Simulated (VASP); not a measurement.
# SrCaI4 (Cmmm) in VASP: single point with HSE06

Aim: the single point of SrCaI4 with HSE06.

Program: VASP 6.6.1. These are calculated values, not measurements. Logs are shortened: lines on timing, memory, paths and dates and some standing lists are left out, and cuts for length are marked.

## 1. The cell of the first run

The structure is orthorhombic, space group Cmmm (No. 65). The conventional cell has a = 10.723 Å, b = 10.732 Å, c = 4.790 Å, α = 90.00°, β = 90.00°, γ = 90.00°. Sr (site symmetry mmm) has 6 I at 3.26 to 3.30 Å within 4.3 Å. Ca (site symmetry mmm) has 6 I at 3.15 to 3.16 Å within 4.1 Å. Within 4.1 Å of I (site symmetry m2m) lie 1 Ca at 3.15 Å and 2 Sr at 3.26 Å. Within 4.2 Å of I (site symmetry 2mm) lie 2 Ca at 3.16 Å and 1 Sr at 3.30 Å and 1 I at 4.12 Å.

## 2. Single point, HSE06

The input, POSCAR:

```
SrCaI4
1.0
    5.3657681215     -5.3615315429      0.0000000000
    5.3657681215      5.3615315429      0.0000000000
    0.0000000000      0.0000000000      4.7900512296
Sr Ca I
1 1 4
Direct
    0.0000000000      0.0000000000      0.0000000000
    0.5000000000      0.5000000000      0.5000000000
    0.2066041993      0.2066041993      0.5000000000
    0.6920715795      0.3079284205      0.0000000000
    0.3079284205      0.6920715795      0.0000000000
    0.7933958007      0.7933958007      0.5000000000
```

The input, INCAR.step1:

```
SYSTEM = SrCaI4
PREC = Accurate
ENCUT = 520
EDIFF = 1E-5
ISMEAR = 0
SIGMA = 0.01
LREAL = .FALSE.
LASPH = .TRUE.
NELM = 100
ALGO = Normal
ISIF = 2
LWAVE = .TRUE.
GGA = PE
NBANDS = 33
```

The input, INCAR.step2:

```
SYSTEM = SrCaI4
PREC = Accurate
ENCUT = 520
EDIFF = 1E-7
ISMEAR = 0
SIGMA = 0.01
LREAL = .FALSE.
LASPH = .TRUE.
NELM = 100
ALGO = Normal
ISIF = 2
LWAVE = .FALSE.
LCHARG = .TRUE.
GGA = PE
LHFCALC = .TRUE.
HFSCREEN = 0.2079
PRECFOCK = Fast
LELF = .TRUE.
LVHAR = .TRUE.
ISTART = 1
NBANDS = 33
```

The input, KPOINTS:

```
regular mesh
0
G
  2 2 2
  0 0 0
```

Potentials or basis: VASP PAW PBE potentials, release 64 (Sr_sv, Ca_sv, I).

Started as:

```sh
> cat potpaw_PBE.64/Sr_sv/POTCAR potpaw_PBE.64/Ca_sv/POTCAR potpaw_PBE.64/I/POTCAR > POTCAR
> cp INCAR.step1 INCAR
> mpirun -np 1 vasp_std > vasp.out
> cp INCAR.step2 INCAR
> mpirun -np 1 vasp_std > vasp.out
```

OUTCAR:

```text
SYSTEM = SrCaI4
   PREC = Accurate
   ENCUT = 520
   EDIFF = 1E-7
   ISMEAR = 0
   LREAL = .FALSE.
   LASPH = .TRUE.
   NELM = 100
   ISIF = 2
   GGA = PE
   LHFCALC = .TRUE.
   HFSCREEN = 0.2079
   PRECFOCK = Fast
   ISTART = 1

 ion  position               nearest neighbor table
   1  0.000  0.000  0.000-   3 3.26   6 3.26   3 3.26   6 3.26   5 3.30   4 3.30
   2  0.500  0.500  0.500-   3 3.15   6 3.15   5 3.16   4 3.16   4 3.16   5 3.16
   3  0.207  0.207  0.500-   2 3.15   1 3.26   1 3.26
   4  0.692  0.308  0.000-   2 3.16   2 3.16   1 3.30
   5  0.308  0.692  0.000-   2 3.16   2 3.16   1 3.30
   6  0.793  0.793  0.500-   2 3.15   1 3.26   1 3.26

  LATTYP: Found a base centered orthorhombic cell.
 ALAT       =    10.7230630858
 B/A-ratio  =     1.0007901807
 C/A-ratio  =     0.4467054974

  Lattice vectors:

 A1 = (  -5.3657681215,  -5.3615315429,   0.0000000000)
 A2 = (   5.3657681215,  -5.3615315429,   0.0000000000)
 A3 = (   0.0000000000,   0.0000000000,   4.7900512296)

Analysis of symmetry for initial positions (statically):
=====================================================================
 Subroutine PRICEL returns:
 Original cell was already a primitive cell.

 Routine SETGRP: Setting up the symmetry group for a
 base centered orthorhombic supercell.

 Subroutine GETGRP returns: Found  8 space group operations
 (whereof  8 operations were pure point group operations)
 out of a pool of  8 trial point group operations.

The static configuration has the point symmetry D_2h.

Analysis of symmetry for dynamics (positions and initial velocities):
=====================================================================
 Subroutine PRICEL returns:
 Original cell was already a primitive cell.

 Routine SETGRP: Setting up the symmetry group for a
 base centered orthorhombic supercell.

 Subroutine GETGRP returns: Found  8 space group operations
 (whereof  8 operations were pure point group operations)
 out of a pool of  8 trial point group operations.

The dynamic configuration has the point symmetry D_2h.

 Subroutine INISYM returns: Found  8 space group operations
 (whereof  8 operations are pure point group operations),
 and found     1 'primitive' translations

----------------------------------------------------------------------------------------

                                     Primitive cell

  volume of cell :     275.6074

  direct lattice vectors                    reciprocal lattice vectors
     5.365768122 -5.361531543  0.000000000     0.093183304 -0.093256935  0.000000000
     5.365768122  5.361531543  0.000000000     0.093183304  0.093256935  0.000000000
     0.000000000  0.000000000  4.790051230     0.000000000  0.000000000  0.208766034

  length of vectors
     7.585346928  7.585346928  4.790051230     0.131833167  0.131833167  0.208766034

  position of ions in fractional coordinates (direct lattice)
     0.000000000  0.000000000  0.000000000
     0.500000000  0.500000000  0.500000000
     0.206604199  0.206604199  0.500000000
     0.692071580  0.307928420  0.000000000
     0.307928420  0.692071580  0.000000000
     0.793395801  0.793395801  0.500000000

  ion indices of the primitive-cell ions
   primitive index   ion index
                 1           1
                 2           2
                 3           3
                 4           4
                 5           5
                 6           6

----------------------------------------------------------------------------------------

 KPOINTS: regular mesh

Automatic generation of k-mesh.
 Grid dimensions read from file:
 generate k-points for:    2    2    2

 Generating k-lattice:

  Cartesian coordinates                     Fractional coordinates (reciprocal lattice)
     0.046591652 -0.046628468  0.000000000     0.500000000  0.000000000  0.000000000
     0.046591652  0.046628468  0.000000000     0.000000000  0.500000000  0.000000000
     0.000000000  0.000000000  0.104383017     0.000000000  0.000000000  0.500000000

  Length of vectors
     0.065916584  0.065916584  0.104383017

  Shift w.r.t. Gamma in fractional coordinates (k-lattice)
     0.000000000  0.000000000  0.000000000

 Subroutine IBZKPT returns following result:
 ===========================================

 Found      6 irreducible k-points:

 Following reciprocal coordinates:
            Coordinates               Weight
  0.000000  0.000000  0.000000      1.000000
  0.500000  0.000000  0.000000      2.000000
  0.500000  0.500000  0.000000      1.000000
  0.000000  0.000000  0.500000      1.000000
  0.500000  0.000000  0.500000      2.000000
  0.500000  0.500000  0.500000      1.000000
   k-points           NKPTS =      6   k-points in BZ     NKDIM =      8   number of bands    NBANDS=     33
   number of dos      NEDOS =    301   number of ions     NIONS =      6
   total plane-waves  NPLWV = 112896
   dimension x,y,z NGX =    56 NGY =   56 NGZ =   36
   dimension x,y,z NGXF=   112 NGYF=  112 NGZF=   72
   ions per type =               1   1   4
   NGX,Y,Z   is equivalent  to a cutoff of  12.27, 12.27, 12.49 a.u.
   NGXF,Y,Z  is equivalent  to a cutoff of  24.55, 24.55, 24.99 a.u.
 SYSTEM =  SrCaI4
   PREC   = accura    normal or accurate (medium, high low for compatibility)
   ISTART =      1    job   : 0-new  1-cont  2-samecut
   ICHARG =      0    charge: 1-file 2-atom 10-const
   ISPIN  =      1    spin polarized calculation?
   LNONCOLLINEAR =      F non collinear calculations
   LSORBIT =      F    spin-orbit coupling
   LASPH  =      T    aspherical Exc in radial PAW
   ENCUT  =  520.0 eV  38.22 Ry    6.18 a.u.  14.10 14.10  8.91*2*pi/ulx,y,z
   NELM   =    100;   NELMIN=  2; NELMDL=  0     # of ELM steps
   EDIFF  = 0.1E-06   stopping-criterion for ELM
   LREAL  =      F    real-space projection
   EDIFFG = 0.1E-05   stopping-criterion for IOM
   NSW    =      0    number of steps for IOM
   IBRION =     -1    ionic relax: 0-MD 1-quasi-New 2-CG
   NFREE  =      0    steps in history (QN), initial steepest desc. (CG)
   ISIF   =      2    stress and relaxation
   ISYM   =      3    0-nonsym 1-usesym 2-fastsym
   POTIM  = 0.5000    time-step for ionic-motion
   TEBEG  =    0.0;   TEEND  =   0.0 temperature during run
   PSTRESS=    0.0 pullay stress
   NELECT =      48.0000    total number of electrons
   NUPDOWN=      -1.0000    fix difference up-down
   EMIN   =  10.00;   EMAX   =-10.00  energy-range for DOS
   EFERMI =   0.00;   METHOD = LEGACY
   ISMEAR =     0;   SIGMA  =   0.01  broadening in eV -4-tet -1-fermi 0-gaus
   EFERMI_NEDOS =   21; number of points for ismear=-14 and -15
   IALGO  =     38    algorithm
   IMIX   =      1    mixing-type and parameters
     AMIX     =   0.40;   BMIX     =  1.00
     AMIX_MAG =   1.60;   BMIX_MAG =  1.00
  volume/ion in A,a.u.               =      45.93       309.98
  Fermi-wavevector in a.u.,A,eV,Ry     =   0.914236  1.727655 11.372120  0.835827
  Thomas-Fermi vector in A             =   2.038839
   LORBIT       =      0    0 simple, 1 ext, 2 COOP (PROOUT), +10 PAW based schemes
   GGA     = PE    functional components
   LHFCALC =     T    Hartree Fock is set to
   PRECFOCK=fast      Normal, Fast or Accurate (Low or Medium for compatibility)
   ENCUT4O =  -1.0   cutoff for four orbital integrals eV
   NKREDX  =     1    reduce k-point grid by
   NKREDY  =     1    reduce k-point grid by
   NKREDZ  =     1    reduce k-point grid by
   AEXX    =    0.2500 exact exchange contribution
   HFSCREEN=    0.2079 screening length (either q_TF or 0.3 A-1)
   HFSCREENC=   0.2079 screening length for correlation (either q_TF or 0.3 A-1)
   ENCUTFOCK=  -1.0 apply spherical cutoff to Coloumb kernel
   IVDW    =     0    specifies the selected vdW correction
   LEPSILON=     F    determine dielectric tensor
   LRPA    =     F    only Hartree local field effects (RPA)
 non-spin polarized calculation
 Gauss-broadening in eV      SIGMA  =   0.01
  energy-cutoff  :      520.00
  volume of cell :      275.61
 maximum number of plane-waves:      7448
  NGX = 32; NGY = 32; NGZ = 20

 number of electron      48.0000002 magnetization

 Free energy of the ion-electron system (eV)
  ---------------------------------------------------
  ext. energy  EPLUGINS =         0.00000000
  ---------------------------------------------------
  free energy    TOTEN  =       -22.41073979 eV

  energy without entropy =      -22.41073979  energy(sigma->0) =      -22.41073979

 E-fermi :   0.2083     XC(G=0):  -6.2113

 val. band max:        0.1040531317   @ k =   0.0000   0.0000   0.0000
 cond. band min:       4.6637424244   @ k =   0.0000   0.0000   0.0000
 fundamental gap:      4.5596892928
 Fermi energy:         0.2083022710

 k-point     1 :       0.0000    0.0000    0.0000
  band No.  band energies     occupation
      1     -43.1813      2.00000
      2     -36.6630      2.00000
      3     -22.7138      2.00000
      4     -22.7126      2.00000
      5     -22.6886      2.00000
      6     -17.4277      2.00000
[... 25 lines left out ...]
     32       6.4718      0.00000
     33       6.6675      0.00000

 k-point     2 :       0.5000    0.0000    0.0000
  band No.  band energies     occupation
      1     -43.1813      2.00000
      2     -36.6630      2.00000
      3     -22.7138      2.00000
      4     -22.7126      2.00000
      5     -22.6886      2.00000
      6     -17.4278      2.00000
[... 25 lines left out ...]
     32       6.9361      0.00000
     33       6.9722      0.00000

 k-point     3 :       0.5000    0.5000    0.0000
  band No.  band energies     occupation
      1     -43.1813      2.00000
      2     -36.6630      2.00000
      3     -22.7138      2.00000
      4     -22.7126      2.00000
      5     -22.6886      2.00000
      6     -17.4278      2.00000
[... 25 lines left out ...]
     32       6.8359      0.00000
     33       7.2571      0.00000

 k-point     4 :       0.0000    0.0000    0.5000
  band No.  band energies     occupation
      1     -43.1809      2.00000
      2     -36.6615      2.00000
      3     -22.7126      2.00000
      4     -22.7090      2.00000
      5     -22.7079      2.00000
      6     -17.4805      2.00000
[... 25 lines left out ...]
     32       6.9191      0.00000
     33       7.1425      0.00000

 k-point     5 :       0.5000    0.0000    0.5000
  band No.  band energies     occupation
      1     -43.1809      2.00000
      2     -36.6615      2.00000
      3     -22.7126      2.00000
      4     -22.7090      2.00000
      5     -22.7079      2.00000
      6     -17.4804      2.00000
[... 25 lines left out ...]
     32       6.9027      0.00000
     33       7.1615      0.00000

 k-point     6 :       0.5000    0.5000    0.5000
  band No.  band energies     occupation
      1     -43.1809      2.00000
      2     -36.6615      2.00000
      3     -22.7126      2.00000
      4     -22.7090      2.00000
      5     -22.7079      2.00000
      6     -17.4804      2.00000
[... 25 lines left out ...]
     32       6.7590      0.00000
     33       6.7813      0.00000

------------------------ aborting loop because EDIFF is reached ----------------------------------------

  FORCE on cell =-STRESS in cart. coord.  units (eV):
  Direction    XX          YY          ZZ          XY          YZ          ZX
  --------------------------------------------------------------------------------------
  -------------------------------------------------------------------------------------
  Total        0.0688017      0.0914035      1.1824191      0.0000000      0.0000000      0.0000000
  in kB        0.3999624      0.5313523      6.8737085      0.0000000      0.0000000      0.0000000
  external PRESSURE =       2.6016744 kB  Pullay stress =       0.0000000 kB

 VOLUME and BASIS-vectors are now :
 -----------------------------------------------------------------------------
  energy-cutoff  :      520.00
  volume of cell :      275.61
      direct lattice vectors                 reciprocal lattice vectors
     5.365768122 -5.361531543  0.000000000     0.093183304 -0.093256935  0.000000000
     5.365768122  5.361531543  0.000000000     0.093183304  0.093256935  0.000000000
     0.000000000  0.000000000  4.790051230     0.000000000  0.000000000  0.208766034

 POSITION                                       TOTAL-FORCE (eV/Angst)
 -----------------------------------------------------------------------------------
      0.00000      0.00000      0.00000         0.000000      0.000000      0.000000
      5.36577      0.00000      2.39503        -0.000000      0.000000      0.000000
      2.21718      0.00000      2.39503        -0.039511      0.000000      0.000000
      5.36577     -2.05960      0.00000         0.000000      0.047007      0.000000
      5.36577      2.05960      0.00000         0.000000     -0.047007      0.000000
      8.51436      0.00000      2.39503         0.039511      0.000000      0.000000
 -----------------------------------------------------------------------------------
    total drift:                                0.000001      0.000000      0.000000

  FREE ENERGIE OF THE ION-ELECTRON SYSTEM (eV)
  ---------------------------------------------------
  free  energy   TOTEN  =       -22.4107397907 eV

  energy  without entropy=      -22.4107397907  energy(sigma->0) =      -22.41073979
```

Wall time 9.3 min (1 thread of Intel Xeon Platinum 8375C at 2.90GHz (Ice Lake), shared host); peak memory 0.5 GiB.

Results:

* Free energy: -22.4107 eV
* Pressure: 0.3 GPa
* Largest force: 0.047 eV/Å
* Band gap on the k mesh: 4.56 eV

Forces in eV/Å, atoms in the order of the input:
```
Sr   0.000  0.000  0.000
Ca   0.000  0.000  0.000
I   -0.040  0.000  0.000
I    0.000  0.047  0.000
I    0.000 -0.047  0.000
I    0.040  0.000  0.000
```

Caveat: the k points lie up to 0.66 Å⁻¹ apart; the PAW data sets were made with another functional, which shifts forces and pressure a little; spin-orbit coupling is left out, which moves the levels of the heavy elements.
